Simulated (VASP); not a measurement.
# A VASP study of ZrSi2W (PBEsol + D3): structure first, properties next, part 5 of 6

Wanted: the relaxed cell of ZrSi2W and its properties. The cell is invented: it takes the structure of a Materials Project entry for ZrWC2 (space group 166 there), with some of its atoms replaced by other elements, volume scaled by an estimate. It may not be a known or stable phase.

VASP 6.6.1, plane waves and PAW; the level of theory is named at each step.

Still holding for the runs below: The k-mesh is coarse for a metal.

So far. Step 9 (Volume scan with PBEsol + D3 (run 2)): The run ends at a pressure of 7.39 GPa, with forces up to 0.16 eV/Å.

## 10. Volume scan with PBEsol + D3 (run 3)

Level of this step: PBEsol with D3; plane waves and PAW (W, Zr_sv, Si); invented cell (VASP).

File INCAR:

```
SYSTEM = ZrSi2W
PREC = Accurate
ENCUT = 400
EDIFF = 1E-06
NELM = 100
ISMEAR = -1
SIGMA = 0.05
LREAL = .FALSE.
ALGO = Normal
GGA = PS
IVDW = 11
NBANDS = 19
LORBIT = 11
LWAVE = .FALSE.
LCHARG = .FALSE.
KPAR = 2
ISIF = 2
```

File POSCAR:

```
ZrSi2W
1.0
    1.8060557165      1.0427265666      5.8148979371
   -1.8060557165      1.0427265666      5.8148979371
    0.0000000000     -2.0854542369      5.8148979450
W Zr Si
1 1 2
Direct
    0.5000000000      0.5000000000      0.5000000000
    0.0000000000      0.0000000000      0.0000000000
    0.2421426577      0.2421426577      0.2421426578
    0.7578573423      0.7578573423      0.7578573422
```

File KPOINTS:

```
Automatic mesh
0
Gamma
7 7 7
0 0 0
```

Potentials, in the order of the species: W, Zr_sv and Si (PBE family, release 64).

On the command line:

```bash
mpirun -np 2 vasp_std
```

What it wrote:

```text
[... set-up lines as in an earlier step ...]
 entering main loop
       N       E                     dE             d eps       ncg     rms          rms(c)
DAV:   1     0.110356406419E+03    0.11036E+03   -0.10971E+04  1672   0.104E+03
DAV:   2    -0.295357356550E+02   -0.13989E+03   -0.13620E+03  2004   0.271E+02
DAV:   3    -0.372053462158E+02   -0.76696E+01   -0.75356E+01  3012   0.521E+01
DAV:   4    -0.373417319671E+02   -0.13639E+00   -0.13500E+00  2255   0.633E+00
[...]
DAV:  12    -0.350303714198E+02    0.41384E-05   -0.41900E-05  2285   0.376E-02    0.792E-03
DAV:  13    -0.350303703922E+02    0.10277E-05   -0.44303E-06  1802   0.139E-02    0.411E-03
DAV:  14    -0.350303702236E+02    0.16853E-06   -0.43682E-07  1136   0.402E-03
   1 F= -.36191476E+02 E0= -.36184238E+02  d E =-.144743E-01
```

Wall time 89 s (2 MPI ranks of AMD EPYC 7R43, shared host); peak memory 0.46 GiB; 2.9 min of CPU time.

OUTCAR, selected parts (step 10):

```text
 Edisp (eV)   -1.16111

  Total       1.45430     1.45430     1.38159     0.00000    -0.00000     0.00000
  in kB      35.46243    35.46245    33.68951     0.00000    -0.00000     0.00000
  external pressure =       34.87 kB  Pullay stress =        0.00 kB

 POSITION                                       TOTAL-FORCE (eV/Angst)
 -----------------------------------------------------------------------------------
      0.00000     -0.00000      8.72235        -0.000000     -0.000000     -0.000000
      0.00000      0.00000      0.00000         0.000000     -0.000000     -0.000000
      0.00000     -0.00000      4.22410         0.000000     -0.000000      0.076786
      0.00000     -0.00000     13.22059         0.000000      0.000000     -0.076786
 -----------------------------------------------------------------------------------
    total drift:                               -0.000000      0.000000     -0.000000

  FREE ENERGIE OF THE ION-ELECTRON SYSTEM (eV)
  ---------------------------------------------------
  free  energy   TOTEN  =       -36.1914756348 eV

  energy  without entropy=      -36.1770013298  energy(sigma->0) =      -36.18423848

[... 1 part as in an earlier step ...]

[... 2 further parts left out ...]
[key lines of the parts left out:]
E-fermi :   9.2484
```

The pressure falls from 7.39 to 3.49 GPa.

The run ends at a pressure of 3.49 GPa, with forces up to 0.077 eV/Å.

## 11. Volume scan with PBEsol + D3 (run 4)

INCAR is that of step 10.

File POSCAR:

```
ZrSi2W
1.0
    1.8182591658      1.0497722301      5.8541889799
   -1.8182591658      1.0497722301      5.8541889799
    0.0000000000     -2.0995455714      5.8541889878
W Zr Si
1 1 2
Direct
    0.5000000000      0.5000000000      0.5000000000
    0.0000000000      0.0000000000      0.0000000000
    0.2421426577      0.2421426577      0.2421426578
    0.7578573423      0.7578573423      0.7578573422
```

KPOINTS is that of step 10.

On the command line:

```bash
mpirun -np 2 vasp_std
```

What it wrote:

```text
[... set-up lines as in an earlier step ...]
 entering main loop
       N       E                     dE             d eps       ncg     rms          rms(c)
DAV:   1     0.111935928151E+03    0.11194E+03   -0.10976E+04  1672   0.104E+03
DAV:   2    -0.297368661089E+02   -0.14167E+03   -0.13827E+03  2017   0.272E+02
DAV:   3    -0.372835966340E+02   -0.75467E+01   -0.73805E+01  2951   0.527E+01
DAV:   4    -0.374388956540E+02   -0.15530E+00   -0.15479E+00  2285   0.663E+00
[...]
DAV:  11    -0.350710870838E+02    0.36033E-04   -0.37248E-04  2345   0.982E-02    0.205E-02
DAV:  12    -0.350710843319E+02    0.27519E-05   -0.36389E-05  2248   0.353E-02    0.778E-03
DAV:  13    -0.350710833400E+02    0.99194E-06   -0.43598E-06  1759   0.133E-02
   1 F= -.36206394E+02 E0= -.36199154E+02  d E =-.144806E-01
```

Run time: 89 s. Hardware: 2 MPI ranks; peak memory 0.49 GiB.

OUTCAR, selected parts (step 11):

```text
 Edisp (eV)   -1.13531

  Total      -0.01723    -0.01723    -0.01804     0.00000     0.00000     0.00000
  in kB      -0.41179    -0.41179    -0.43116     0.00000     0.00000     0.00000
  external pressure =       -0.42 kB  Pullay stress =        0.00 kB

 POSITION                                       TOTAL-FORCE (eV/Angst)
 -----------------------------------------------------------------------------------
      0.00000     -0.00000      8.78128        -0.000000      0.000000      0.000000
      0.00000      0.00000      0.00000         0.000000      0.000000      0.000000
      0.00000     -0.00000      4.25265         0.000000     -0.000000      0.000733
      0.00000     -0.00000     13.30992         0.000000      0.000000     -0.000733
 -----------------------------------------------------------------------------------
    total drift:                               -0.000000     -0.000000     -0.000000

  FREE ENERGIE OF THE ION-ELECTRON SYSTEM (eV)
  ---------------------------------------------------
  free  energy   TOTEN  =       -36.2063940494 eV

  energy  without entropy=      -36.1919134061  energy(sigma->0) =      -36.19915373

[... 2 parts as in an earlier step ...]

[... 1 further part left out ...]
[key lines of the parts left out:]
E-fermi :   9.0087
```

The pressure falls from 3.49 to -0.04 GPa.

The run ends at a pressure of -0.04 GPa, with forces up to 7.3e-4 eV/Å.

## 12. Volume scan with PBEsol + D3 (run 5)

INCAR is that of step 11.

File POSCAR:

```
ZrSi2W
1.0
    1.8303009682      1.0567245667      5.8929595732
   -1.8303009682      1.0567245667      5.8929595732
    0.0000000000     -2.1134502519      5.8929595812
W Zr Si
1 1 2
Direct
    0.5000000000      0.5000000000      0.5000000000
    0.0000000000      0.0000000000      0.0000000000
    0.2421426577      0.2421426577      0.2421426578
    0.7578573423      0.7578573423      0.7578573422
```

KPOINTS is that of step 11.

On the command line:

```bash
mpirun -np 2 vasp_std
```

What it wrote:

```text
[... set-up lines as in an earlier step ...]
 entering main loop
       N       E                     dE             d eps       ncg     rms          rms(c)
DAV:   1     0.114630409627E+03    0.11463E+03   -0.11003E+04  1672   0.104E+03
DAV:   2    -0.296047623897E+02   -0.14424E+03   -0.14101E+03  2047   0.271E+02
DAV:   3    -0.373354497038E+02   -0.77307E+01   -0.75473E+01  2980   0.524E+01
DAV:   4    -0.375071252915E+02   -0.17168E+00   -0.17115E+00  2303   0.692E+00
[...]
DAV:  12    -0.350825721741E+02    0.16172E-05   -0.31481E-05  2283   0.331E-02    0.796E-03
DAV:  13    -0.350825711675E+02    0.10066E-05   -0.41826E-06  1749   0.128E-02    0.570E-03
DAV:  14    -0.350825708940E+02    0.27354E-06   -0.34863E-07  1130   0.383E-03
   1 F= -.36193197E+02 E0= -.36185935E+02  d E =-.145251E-01
```

Run time: 89 s. Hardware: 2 MPI ranks; peak memory 0.49 GiB.

OUTCAR, selected parts (step 12):

```text
 Edisp (eV)   -1.11063

  Total      -1.40143    -1.40143    -1.34256     0.00000     0.00000     0.00000
  in kB     -32.83313   -32.83314   -31.45400     0.00000     0.00000     0.00000
  external pressure =      -32.37 kB  Pullay stress =        0.00 kB

 POSITION                                       TOTAL-FORCE (eV/Angst)
 -----------------------------------------------------------------------------------
      0.00000     -0.00000      8.83944         0.000000     -0.000000      0.000000
      0.00000      0.00000      0.00000         0.000000     -0.000000      0.000000
      0.00000     -0.00000      4.28081         0.000000      0.000000     -0.069091
      0.00000     -0.00000     13.39807         0.000000     -0.000000      0.069091
 -----------------------------------------------------------------------------------
    total drift:                               -0.000000     -0.000000     -0.000000

  FREE ENERGIE OF THE ION-ELECTRON SYSTEM (eV)
  ---------------------------------------------------
  free  energy   TOTEN  =       -36.1931972816 eV

  energy  without entropy=      -36.1786721903  energy(sigma->0) =      -36.18593474

[... 1 part as in an earlier step ...]

[... 2 further parts left out ...]
[key lines of the parts left out:]
E-fermi :   8.7782
```

The pressure falls from -0.04 to -3.24 GPa.

The run ends at a pressure of -3.24 GPa, with forces up to 0.069 eV/Å.

## 13. Volume scan with PBEsol + D3 (run 6)

INCAR is that of step 12.

File POSCAR:

```
ZrSi2W
1.0
    1.8421863724      1.0635866068      5.9312266167
   -1.8421863724      1.0635866068      5.9312266167
    0.0000000000     -2.1271743394      5.9312266247
W Zr Si
1 1 2
Direct
    0.5000000000      0.5000000000      0.5000000000
    0.0000000000      0.0000000000      0.0000000000
    0.2421426577      0.2421426577      0.2421426578
    0.7578573423      0.7578573423      0.7578573422
```

KPOINTS is that of step 12.

On the command line:

```bash
mpirun -np 2 vasp_std
```

What it wrote:

```text
[... set-up lines as in an earlier step ...]
 entering main loop
       N       E                     dE             d eps       ncg     rms          rms(c)
DAV:   1     0.111694173297E+03    0.11169E+03   -0.10775E+04  1672   0.103E+03
DAV:   2    -0.300353954360E+02   -0.14173E+03   -0.13830E+03  2047   0.270E+02
DAV:   3    -0.374146165846E+02   -0.73792E+01   -0.72397E+01  3012   0.508E+01
DAV:   4    -0.375482341421E+02   -0.13362E+00   -0.13241E+00  2269   0.622E+00
[...]
DAV:  11    -0.350675335289E+02    0.38657E-04   -0.39661E-04  2429   0.104E-01    0.306E-02
DAV:  12    -0.350675332455E+02    0.28334E-06   -0.25045E-05  2292   0.304E-02    0.793E-03
DAV:  13    -0.350675323590E+02    0.88651E-06   -0.34855E-06  1725   0.113E-02
   1 F= -.36154558E+02 E0= -.36147246E+02  d E =-.146245E-01
```

It took 81 s on 2 MPI ranks; peak memory 0.51 GiB; 2.7 min of CPU time.

OUTCAR, selected parts (step 13):

```text
 Edisp (eV)   -1.08703

  Total      -2.69795    -2.69795    -2.59019     0.00000     0.00000     0.00000
  in kB     -61.99290   -61.99292   -59.51681     0.00000     0.00000     0.00000
  external pressure =      -61.17 kB  Pullay stress =        0.00 kB

 POSITION                                       TOTAL-FORCE (eV/Angst)
 -----------------------------------------------------------------------------------
      0.00000     -0.00000      8.89684         0.000000      0.000000      0.000000
      0.00000      0.00000      0.00000         0.000000      0.000000      0.000000
      0.00000     -0.00000      4.30861         0.000000      0.000000     -0.133875
      0.00000     -0.00000     13.48507         0.000000     -0.000000      0.133875
 -----------------------------------------------------------------------------------
    total drift:                               -0.000000     -0.000000     -0.000000

  FREE ENERGIE OF THE ION-ELECTRON SYSTEM (eV)
  ---------------------------------------------------
  free  energy   TOTEN  =       -36.1545581725 eV

  energy  without entropy=      -36.1399337157  energy(sigma->0) =      -36.14724594

[... 1 part as in an earlier step ...]

[... 2 further parts left out ...]
[key lines of the parts left out:]
E-fermi :   8.5558
```

The pressure falls from -3.24 to -6.12 GPa.

The run ends at a pressure of -6.12 GPa, with forces up to 0.13 eV/Å.

## 14. Volume scan with PBEsol + D3 (run 7)

A prediction first. A parabola through the 6 pressures of evenly scaled cells so far, P = -0.05 -168.3 t +352 t² GPa with t = ln(V/V₁) and V₁ the volume at scale 1, gives -8.66 GPa at t = +0.0583.

INCAR is that of step 13.

File POSCAR:

```
ZrSi2W
1.0
    1.8539203599      1.0703612264      5.9690061488
   -1.8539203599      1.0703612264      5.9690061488
    0.0000000000     -2.1407235859      5.9690061568
W Zr Si
1 1 2
Direct
    0.5000000000      0.5000000000      0.5000000000
    0.0000000000      0.0000000000      0.0000000000
    0.2421426577      0.2421426577      0.2421426578
    0.7578573423      0.7578573423      0.7578573422
```

KPOINTS is that of step 13.

On the command line:

```bash
mpirun -np 2 vasp_std
```

What it wrote:

```text
[... set-up lines as in an earlier step ...]
 entering main loop
       N       E                     dE             d eps       ncg     rms          rms(c)
DAV:   1     0.112918829145E+03    0.11292E+03   -0.10821E+04  1672   0.104E+03
DAV:   2    -0.291953129031E+02   -0.14211E+03   -0.13858E+03  1989   0.267E+02
DAV:   3    -0.374065062771E+02   -0.82112E+01   -0.80510E+01  3034   0.534E+01
DAV:   4    -0.375626732942E+02   -0.15617E+00   -0.15557E+00  2260   0.675E+00
[...]
DAV:  11    -0.350285206871E+02    0.36266E-04   -0.39159E-04  2506   0.106E-01    0.357E-02
DAV:  12    -0.350285216307E+02   -0.94359E-06   -0.18124E-05  2267   0.268E-02    0.788E-03
DAV:  13    -0.350285207527E+02    0.87807E-06   -0.31153E-06  1677   0.103E-02
   1 F= -.36093005E+02 E0= -.36085622E+02  d E =-.147673E-01
```

Wall time 86 s (2 MPI ranks); peak memory 0.51 GiB; 2.8 min of CPU time.

From OUTCAR (step 14):

```text
 Edisp (eV)   -1.06448

  Total      -3.91608    -3.91608    -3.76816     0.00000     0.00000    -0.00000
  in kB     -88.28503   -88.28506   -84.95038     0.00000     0.00001    -0.00000
  external pressure =      -87.17 kB  Pullay stress =        0.00 kB

 POSITION                                       TOTAL-FORCE (eV/Angst)
 -----------------------------------------------------------------------------------
      0.00000     -0.00000      8.95351         0.000000     -0.000000      0.000000
      0.00000      0.00000      0.00000        -0.000000     -0.000000      0.000000
      0.00000     -0.00000      4.33605         0.000000      0.000000     -0.193036
      0.00000     -0.00000     13.57097         0.000000     -0.000000      0.193036
 -----------------------------------------------------------------------------------
    total drift:                               -0.000000     -0.000000     -0.000000

  FREE ENERGIE OF THE ION-ELECTRON SYSTEM (eV)
  ---------------------------------------------------
  free  energy   TOTEN  =       -36.0930054287 eV

  energy  without entropy=      -36.0782381201  energy(sigma->0) =      -36.08562177

[... 1 part as in an earlier step ...]

[... 2 further parts left out ...]
[key lines of the parts left out:]
E-fermi :   8.3412
```

The pressure falls from -6.12 to -8.72 GPa. The parabola predicted -8.66 GPa, +0.06 GPa off.

## 15. Comparing the runs

Times are for 2 MPI ranks of AMD EPYC 7R43, shared host. The series side by side:

```csv
no.,volume scale,energy above the lowest point (meV/atom),pressure (GPa),time,memory (GiB)
1,0.94,35.39,11.72,59 s,0.47
2,0.96,15.27,7.394,89 s,0.46
3,0.98,3.73,3.487,89 s,0.46
4,1,0,-0.04182,89 s,0.49
5,1.02,3.3,-3.237,89 s,0.49
6,1.04,12.98,-6.117,81 s,0.51
7,1.06,28.38,-8.717,86 s,0.51
```

## 16. Fit for PBEsol + D3

This step: Birch-Murnaghan fit, PBEsol with D3; plane waves and PAW; invented cell (VASP 6.6.1).

This step runs nothing: it gathers the runs above.

Numbers from this step:

```
pressure derivative of the bulk modulus : 4.053
r.m.s. error of the fit                 : 6.19e-6 eV/atom
minimum inside the sampled range        : yes
bulk modulus                            : 167.8 GPa
equilibrium volume of the fit           : 16.77 Å³/atom
```

Energy above the fitted minimum against volume:

```csv
volume (Å³/atom),energy above the fitted minimum (eV/atom)
15.756,0.0354
16.091,0.0153
16.426,0.00373
16.761,-2.1e-6
17.097,0.00330
17.432,0.0130
17.767,0.0284
```

The fitted volume lies +0.03 % from the relaxed one. The atoms bear forces along the scan, since they were held; freeing them would lower the modulus.

[end of part 5 of 6]

[Lines on the potential files, build, host, timing and source positions are cut from VASP's logs without a mark.]

[Logs are printed without paths, hosts, clocks, repeated set-up lines and the standing remarks that a program may print on its own settings, such as how far it seeks lower states.]

[Hosts, paths, dates, database ids (printed as entryN), source tags and the programs' standing remarks are cut or masked in the printed files.]

[A measured line is paired with the nearest computed mode of its activity, which favours agreement.]

[In band tables of VASP the shares of atoms and orbitals are scaled to a sum of 1 inside the atoms' spheres.]
